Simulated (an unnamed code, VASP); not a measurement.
**Cross-check of In2Pt (Damiaoite) between VASP and the unnamed code**

Wanted: the spread between two codes on one cell, functional and k mesh. The cell is taken from a series of runs on this material, whose earlier steps may have relaxed, scaled, displaced or heated it; both programs get it as it stands.

Main program and level: unnamed code; plane waves, with VASP 6.6.1 beside it; PBEsol, spin-orbit coupling.

## 1. Starting point

Symmetry: Fm-3m, No. 225, cubic system. Conventional cell: a = 6.364 Å, b = 6.364 Å, c = 6.364 Å, α = 90.00°, β = 90.00°, γ = 90.00°. In has 4 Pt at 2.76 Å nearest. Pt has 8 In at 2.76 Å nearest. Farther neighbours are not listed.

## 2. The unnamed code: relaxation of cell and atoms, PBEsol, spin-orbit coupling

The unnamed code runs on its fully relativistic PAW (standard-fr) files.

The relaxed volume is the usual yardstick between codes: in a stiff, nearly cubic crystal its relative difference is about their pressure difference at one cell divided by the bulk modulus.

Contents of input.yaml:

```yaml
crystal:
  lattice:
    - [0.0, 3.182, 3.182]
    - [3.182, 0.0, 3.182]
    - [3.182, 3.182, 0.0]
  atoms:
    - { symbol: In, position: [0.25, 0.25, 0.25] }
    - { symbol: In, position: [0.75, 0.75, 0.75] }
    - { symbol: Pt, position: [0.0, 0.0, 0.0] }
kpoints:
  mp_grid: { grid: [10, 10, 10] }
hamiltonian:
  xc: pbesol
  pseudopotentials: { kind: paw_fr }
scf:
  occupations: { method: gaussian, width: 0.1 }
output:
  forces: true
  stress: true
  eigenvalues: true
magnetization:
  noncollinear: true
  spin_orbit: true
relax:
  adjacent_minimum: "off"
  f_tol: 0.005
  max_steps: 60
  cell: { stress_tol: 0.03 }
```

Command:

```bash
$ dft run input.yaml --threads 4 --pin off --max-ram 8192MiB --backend cpu --events-out ev --progress --plain --runs-dir out
```

Numbers of over 12 decimals in the logs are rounded to 6 here.

The program printed:

```text
Engine: dft, aarch64-unknown-linux-gnu
Pseudopotentials: kind: paw_fr
Pseudopotential: In, paw_fr, valence charge 13, recommended cutoff 420 eV (normal), In.paw#standard-fr
Pseudopotential: Pt, paw_fr, valence charge 18, recommended cutoff 420 eV (normal), Pt.paw#standard-fr
Functional definition: PBEsol
  exchange = pbesol_x
  correlation = pbesol_c
non-collinear run that drives no moment, with spin-orbit: no starting moment large enough to seed its density (crystal.atoms[].spin), no starting occupations that ask for one, no magnetisation constraint and no magnetic field, so the semilocal B_xc is pinned to zero
Crystal: 3 atoms, lattice volume = 64.436 Å³
Basis set: ecut = 420 eV, 1243 PW (Γ), exchange–correlation on 64×64×64 points (8 copies of the dense FFT grid, shifted against one another)
Bands: 54, of which v1, the nominal top of the filled ones, is band 44 counted from 1 (43 counted from 0)
Symmetry: 48 space group operations + 48 with time reversal
Magnetic group: BNS 225.117 (UNI 1619), of the structure as read, at distance tolerance 4.0e-5 Å
k-points: 47 of 1000
Projection manifold: j_resolved (fully-relativistic pseudo-atomic orbitals)
Non-local potential: In, projectors of the file, l = 0: 2, l = 1: 4, l = 2: 4, l = 3: 4
Non-local potential: Pt, projectors of the file, l = 0: 3, l = 1: 4, l = 2: 4, l = 3: 2
PAW form: soft (Blöchl's): semilocal exchange-correlation on the pseudo side does not see the compensation charge
PAW frozen core: In, regenerated for the run's functional, and the local potential with it (the file was generated under x = pbe(κ = 0.804, μ = 0.219515), c = pbe(β = 0.066725))
PAW frozen core: Pt, regenerated for the run's functional, and the local potential with it (the file was generated under x = pbe(κ = 0.804, μ = 0.219515), c = pbe(β = 0.066725))
PAW one-centre angular grid: In, 590 points (default); XC on 64 Gauss nodes
PAW one-centre angular grid: Pt, 590 points (default); XC on 64 Gauss nodes
Initial density: superposition of atomic densities (chi_scale 0.1, normalization cell, long waves kept (reshape's long-wave potential 0.00 eV rms))
Initial wavefunctions: pseudopotential atomic-orbital guess
Functional: x = pbesol(κ = 0.804, μ = 0.123457), c = pbesol(β = 0.046)
SCF iter   1: F=—  HF=-23475.469774 eV  |F-HF|=—  |Δ(HF+E_count)|=         —  Δρ=9.94e-2  dr2=8.93e0  dr2_m=0.00e0 (ungated)  ethr=3.10e-3  |M|=0.00e0 ∫|m|=0.00e0 μB  |m|>n=0.0e0 m-floor=0.0e0 τ_xc=0.0e0  β_m=0.30  ⟨swp⟩=6.2  Hψ=5708  notcnv=0  defer=50
preconditioner: auto → Kerker (q_TF=auto, 2.560 Å⁻¹)  [metal: Δε(μ)=0.039 eV  Ē_g=14.060 eV  σ=0.100 eV  W_gap=0.22  n_scr=14 (ndim 8)  ℏωp=27.8 eV  f_vac=0.007  D(μ)=1.88/eV (n_scr^D=14)]
spin=Noncollinear: Kerker preconditioning applied to the charge; magnetization (m_x, m_y, m_z) channels mix plain (no charge-response kernel on spin).
SCF iter   2: F=—  HF=-23474.051329 eV  |F-HF|=—  |Δ(HF+E_count)|=    1.42e0  Δρ=4.59e-2  dr2=1.64e0  dr2_m=0.00e0 (ungated)  ethr=3.10e-3  |M|=0.00e0 ∫|m|=0.00e0 μB  |m|>n=0.0e0 m-floor=0.0e0 τ_xc=0.0e0  β_m=0.41  ⟨swp⟩=2.0  Hψ=1926  notcnv=0  defer=208
SCF iter   3: F=—  HF=-23473.732234 eV  |F-HF|=—  |Δ(HF+E_count)|=   3.19e-1  Δρ=1.24e-2  dr2=4.99e-2  dr2_m=0.00e0 (ungated)  ethr=3.10e-3  |M|=0.00e0 ∫|m|=0.00e0 μB  |m|>n=0.0e0 m-floor=0.0e0 τ_xc=0.0e0  β_m=0.71  ⟨swp⟩=2.0  Hψ=1642  notcnv=0  defer=208
SCF iter   4: F=—  HF=-23473.747390 eV  |F-HF|=—  |Δ(HF+E_count)|=   1.52e-2  Δρ=3.03e-3  dr2=1.49e-2  dr2_m=0.00e0 (ungated)  ethr=1.13e-4  |M|=0.00e0 ∫|m|=0.00e0 μB  |m|>n=0.0e0 m-floor=0.0e0 τ_xc=0.0e0  β_m=0.72  ⟨swp⟩=2.3  Hψ=2048  notcnv=0  defer=204
SCF iter   5: F=—  HF=-23473.745124 eV  |F-HF|=—  |Δ(HF+E_count)|=   2.27e-3  Δρ=1.28e-3  dr2=2.70e-3  dr2_m=0.00e0 (ungated)  ethr=3.39e-5  |M|=0.00e0 ∫|m|=0.00e0 μB  |m|>n=0.0e0 m-floor=0.0e0 τ_xc=0.0e0  β_m=0.86  ⟨swp⟩=2.0  Hψ=1344  notcnv=0  defer=204
SCF iter   6: F=—  HF=-23473.744939 eV  |F-HF|=—  |Δ(HF+E_count)|=   1.85e-4  Δρ=4.13e-4  dr2=1.92e-4  dr2_m=0.00e0 (ungated)  ethr=6.13e-6  |M|=0.00e0 ∫|m|=0.00e0 μB  |m|>n=0.0e0 m-floor=0.0e0 τ_xc=0.0e0  β_m=0.93  ⟨swp⟩=2.0  Hψ=1526  notcnv=0  defer=204
SCF iter   7: F=—  HF=-23473.744961 eV  |F-HF|=—  |Δ(HF+E_count)|=   2.25e-5  Δρ=1.58e-4  dr2=3.17e-5  dr2_m=0.00e0 (ungated)  ethr=4.36e-7  |M|=0.00e0 ∫|m|=0.00e0 μB  |m|>n=0.0e0 m-floor=0.0e0 τ_xc=0.0e0  β_m=0.97  ⟨swp⟩=2.0  Hψ=1445  notcnv=0  defer=204
SCF iter   8: F=—  HF=-23473.744971 eV  |F-HF|=—  |Δ(HF+E_count)|=   9.57e-6  Δρ=3.05e-5  dr2=5.23e-7  dr2_m=0.00e0 (ungated)  ethr=7.20e-8  |M|=0.00e0 ∫|m|=0.00e0 μB  |m|>n=0.0e0 m-floor=0.0e0 τ_xc=0.0e0  β_m=0.98  ⟨swp⟩=2.2  Hψ=1942  notcnv=0  defer=206
[...]
SCF iter   2: F=—  HF=-23473.744965 eV  |F-HF|=—  |Δ(HF+E_count)|=   2.35e-6  Δρ=6.14e-5  dr2=2.95e-6  dr2_m=0.00e0 (ungated)  ethr=2.00e-8  |M|=0.00e0 ∫|m|=0.00e0 μB  |m|>n=0.0e0 m-floor=0.0e0 τ_xc=0.0e0  β_m=0.45  ⟨swp⟩=1.4  Hψ=1291  notcnv=0
SCF iter   3: F=—  HF=-23473.744966 eV  |F-HF|=—  |Δ(HF+E_count)|=   9.35e-7  Δρ=2.19e-5  dr2=1.43e-7  dr2_m=0.00e0 (ungated)  ethr=6.70e-9  |M|=0.00e0 ∫|m|=0.00e0 μB  |m|>n=0.0e0 m-floor=0.0e0 τ_xc=0.0e0  β_m=0.73  ⟨swp⟩=2.0  Hψ=1504  notcnv=0
[...]
SCF iter   7: F=—  HF=-23473.744966 eV  |F-HF|=—  |Δ(HF+E_count)|=  6.55e-11  Δρ=2.25e-7  dr2=4.80e-11  dr2_m=0.00e0 (ungated)  ethr=1.00e-12  |M|=0.00e0 ∫|m|=0.00e0 μB  |m|>n=0.0e0 m-floor=0.0e0 τ_xc=0.0e0  β_m=0.96  ⟨swp⟩=2.8  Hψ=2113  notcnv=0
SCF iter   8: F=-23473.744966 eV  HF=-23473.744966 eV  |F-HF|=1.09e-11  |Δ(HF+E_count)|=  3.64e-12  Δρ=3.32e-8  dr2=7.38e-13  dr2_m=0.00e0 (ungated)  ethr=1.00e-12  |M|=0.00e0 ∫|m|=0.00e0 μB  |m|>n=0.0e0 m-floor=0.0e0 τ_xc=0.0e0  ⟨swp⟩=5.0  Hψ=4814  notcnv=0
SCF 3 converged in 8 iterations: F = -23473.744966 eV  dr2 = 7.38e-13
relax step   3: F+E_penalty+E_count = -23473.74496624 eV  Δ(F+E_penalty+E_count) = +4.791e-6 eV  max|allowed force component| = 1.696e-16 eV/Å  Δτ_max = 0.0000 Å  P = -0.000 GPa  Ω = 64.495 Å³  energy of the carried Pulay correction = -2.286e-5 eV  (8 SCF iters, accepted)
Projection manifold: j_resolved (fully-relativistic pseudo-atomic orbitals)
Initial wavefunctions: pseudopotential atomic-orbital guess (no wavefunctions were taken with the density)
iter 1 solved again at ethr=2.16e-7 eV; its pass at ethr=3.10e-3 eV (dr2=9.51e-5 eV) is discarded
SCF iter   1: F=—  HF=-23473.744989 eV  |F-HF|=—  |Δ(HF+E_count)|=         —  Δρ=1.91e-6  dr2=4.37e-10  dr2_m=0.00e0 (ungated)  ethr=2.16e-7  |M|=0.00e0 ∫|m|=0.00e0 μB  |m|>n=0.0e0 m-floor=0.0e0 τ_xc=0.0e0  β_m=0.30  ⟨swp⟩=3.4  Hψ=9133  notcnv=0
eigensolver tolerance schedule: the retry pair's looser diagonalisation over-reported the residual by 217781.05 of it (diagonalisation noise at an unbounded share of the residual, at the tolerance the schedule requests for it); recorded, not acted on — ethr = c·dr2/N_el stays at c = 1.0e-1
spin=Noncollinear: Kerker preconditioning applied to the charge; magnetization (m_x, m_y, m_z) channels mix plain (no charge-response kernel on spin).
SCF iter   2: F=—  HF=-23473.744990 eV  |F-HF|=—  |Δ(HF+E_count)|=   7.14e-8  Δρ=1.39e-6  dr2=2.09e-10  dr2_m=0.00e0 (ungated)  ethr=1.00e-12  |M|=0.00e0 ∫|m|=0.00e0 μB  |m|>n=0.0e0 m-floor=0.0e0 τ_xc=0.0e0  β_m=0.59  ⟨swp⟩=3.9  Hψ=3616  notcnv=0
SCF iter   3: F=—  HF=-23473.744990 eV  |F-HF|=—  |Δ(HF+E_count)|=  5.46e-11  Δρ=2.02e-7  dr2=1.23e-11  dr2_m=0.00e0 (ungated)  ethr=1.00e-12  |M|=0.00e0 ∫|m|=0.00e0 μB  |m|>n=0.0e0 m-floor=0.0e0 τ_xc=0.0e0  β_m=0.65  ⟨swp⟩=2.0  Hψ=1739  notcnv=0
SCF iter   4: F=-23473.744990 eV  HF=-23473.744990 eV  |F-HF|=3.64e-12  |Δ(HF+E_count)|=    0.00e0  Δρ=6.83e-8  dr2=1.81e-12  dr2_m=0.00e0 (ungated)  ethr=1.00e-12  |M|=0.00e0 ∫|m|=0.00e0 μB  |m|>n=0.0e0 m-floor=0.0e0 τ_xc=0.0e0  ⟨swp⟩=6.9  Hψ=5543  notcnv=0
SCF 4 converged in 4 iterations: F = -23473.744990 eV  dr2 = 1.81e-12
relax step   4: F+E_penalty+E_count = -23473.74498954 eV  Δ(F+E_penalty+E_count) = -2.330e-5 eV  max|allowed force component| = 9.098e-17 eV/Å  Δτ_max = 0.0000 Å  P = -0.001 GPa  Ω = 64.495 Å³  stress off target by 5.10e-4 GPa  SCF on the basis re-selected at this cell (its energy is not comparable with the rows above)  (4 SCF iters)
basis re-selected at this cell: Δ(F+E_penalty+E_count) = -2.330e-5 eV, ΔP = -0.000 GPa vs the last step (what re-selecting the basis moved, of the pressure what is left beyond the Pulay correction that the steps carried, after the strain that the cell walked since its last selection, with what the two solves' SCF thresholds leave and, on support functions, any second-order correction that the steps lacked; it is no m [...]
SCF converged after 4 iterations
Magnetization: |M| = 0.0000 μB,  M = (+0.0000, +0.0000, +0.0000) μB
Absolute magnetization: 0.0000 μB (∫|m|)
  site 0: m = (+0.0000, +0.0000, +0.0000) μB, |m| = 0.0000 μB  (R = 1.14 Å)
  site 1: m = (+0.0000, +0.0000, +0.0000) μB, |m| = 0.0000 μB  (R = 1.14 Å)
  site 2: m = (+0.0000, +0.0000, +0.0000) μB, |m| = 0.0000 μB  (R = 1.14 Å)
Free energy (F): -23473.744990 eV
Harris-Foulkes:  -23473.744990 eV  (|F-HF|=3.64e-12)
Internal energy: -23473.738387 eV  (E = F + TS)
E sigma→0 (E₀):  -23473.741688 eV
Entropy (-TS):   -0.006602 eV (-2.201 meV/atom)
Fermi energy:    13.381884 eV
--- Per-component energies (eV) ---
  E_band       = -274.412727
  E_kinetic    = 1128.267817
  E_local      = -4323.614375  (includes V_loc(G=0)·N_el)
  E_nonlocal   = 927.658645
  E_hartree    = 1696.238691
  E_xc         = -689.085198
  E_vxc        = -504.600462  (∫ρ·V_xc dr)
  E_paw        = -17515.693220  (= ΣΔE_a)
  E_vpaw       = -894.601915  (= ΣTr[D̂ρ^β])
  E_aug_tail   = 0.000196  (compensation charges beyond the density's cutoff)
  E_ewald      = -4698.281288
  E_core_change = 0.770346  (= ΣΔE_core)
  E_smearing   = -0.006602  (= −TS)
  E_closure    = -0.000000  (closes the sum)
  Σ components = -23473.744990   (vs F -23473.744990, Δ=0.00e0)
--- Forces (eV/Å), atoms counted from 1 ---
  atom   1  In     0.00000000     0.00000000     0.00000000
  atom   2  In    -0.00000000    -0.00000000    -0.00000000
  atom   3  Pt     0.00000000    -0.00000000     0.00000000
  max |Σ_I F_I| component: 7.40e-17 eV/Å
--- Stress (GPa, compression-positive) ---
       -0.000510       0.000000       0.000000
        0.000000      -0.000510       0.000000
        0.000000       0.000000      -0.000510
  P = ⅓ Tr σ = -0.0005 GPa (-0.005 kbar)
--- Band table (eV; the first three rows and the last of 47) ---
  k-point 0: bands = [... 40 lower, 14.4642, 14.4642, 17.0577, 17.0577, 17.8622, 17.8622, 17.9083, 17.9083, ... 6 higher]
  k-point 1: bands = [... 40 lower, 14.4680, 14.4680, 16.0101, 16.0101, 16.9278, 16.9278, 17.3476, 17.3476, ... 6 higher]
  k-point 2: bands = [... 40 lower, 13.4625, 13.4625, 15.6438, 15.6438, 16.0169, 16.0169, 16.5834, 16.5834, ... 6 higher]
  k-point 46: bands = [... 40 lower, 11.0752, 11.0752, 11.2977, 11.2977, 12.4193, 12.4193, 17.2114, 17.2114, ... 6 higher]
--- Relaxed structure (3 steps of the walk, 2 accepted, 1 SCFs on fresh bases) ---
  F+E_penalty+E_count = -23473.74498954 eV   max|allowed force component| = 9.098e-17 eV/Å   (the final SCF, on the basis selected at the relaxed cell)
  cell:  # Å, volume = 64.4949 Å³
    - [0, 3.182965, 3.182965]
    - [3.182965, 0, 3.182965]
    - [3.182965, 3.182965, 0]
  atoms:
    - { symbol: In, position: [0.250000, 0.250000, 0.250000] }
    - { symbol: In, position: [0.750000, 0.750000, 0.750000] }
    - { symbol: Pt, position: [0, 0, 0] }
```

It took 26 s on 4 threads of Arm Neoverse V2, shared host; peak memory 0.77 GiB.

Reading the cycles: dr2 is the Hartree energy of the density residual (eV), the measure of convergence; HF is the Harris–Foulkes estimate of the energy, which meets the free energy F at convergence.

(Part 1 of 2 ends here.)

[Lines on the potential files, build, host, timing and source positions are cut from VASP's logs without a mark.]

[Logs are printed without paths, hosts, clocks, repeated set-up lines and the standing remarks that a program may print on its own settings, such as how far it seeks lower states.]

[Hosts, paths, dates, database ids (printed as entryN), source tags and the programs' standing remarks are cut or masked in the printed files.]

[VASP runs that did not converge can be left out without a line of their own.]
